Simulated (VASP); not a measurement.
Crystal: YbH3.

```xyz
4
Lattice="0.0000 2.6050 2.6050 2.6050 0.0000 2.6050 2.6050 2.6050 0.0000" Properties=species:S:1:pos:R:3 pbc="T T T"
Yb    0.0000    0.0000    0.0000
H     3.9075    3.9075    3.9075
H     1.3025    1.3025    1.3025
H     2.6050    2.6050    2.6050
```

The cell comes from a database or a generator and needn't be the stable form of this composition.

```yaml
Program: VASP 6.6.1
Task: relaxation of cell and atoms
Functional: PBE
Potentials_or_basis: VASP PAW PBE potentials, release 64 (Yb, H)
Cutoff: 600 eV
k_mesh: 7 × 7 × 7
Occupations: methfessel-paxton, width 0.15 eV
Spin: no spin polarisation
```

At the start: pressure -5.8 GPa; volume 8.84 Å³/atom.

How do energy, volume and symmetry change on relaxing?

Over 4 steps the energy falls by 11.7 meV/atom and the volume is 8.23 Å³/atom (-6.9 %); space group Fm-3m (No. 225, to 0.05 Å).

The path:
| step | energy change (eV) | largest force (eV/Å) | pressure (GPa) | volume (Å³) |
| --- | --- | --- | --- | --- |
| 1 | 0.0000 | 0.0000 | -5.82 | 35.36 |
| 2 | -0.0403 | 0.0000 | -2.29 | 33.74 |
| 3 | -0.0464 | 0.0000 | 1.20 | 32.51 |
| 4 | -0.0470 | 0.0000 | -0.02 | 32.92 |

Final structure:
```
Yb H
1.0
     0.00000    2.54368    2.54368
     2.54368    0.00000    2.54368
     2.54368    2.54368    0.00000
Yb H
1 3
Direct
  0.00000 0.00000 0.00000
  0.75000 0.75000 0.75000
  0.25000 0.25000 0.25000
  0.50000 0.50000 0.50000
```

Caveat: without U or exact exchange the f levels are misplaced, which can close gaps and shift moments and volumes.

Time and hardware: the PBE cell relaxation behind this (4 atoms in its input) needed 58 s of wall time on one MPI rank of Intel Xeon 6975P-C (Granite Rapids). The command was `mpirun -np 1 vasp_std > vasp.out`. The host was shared with other jobs, which can slow a run.
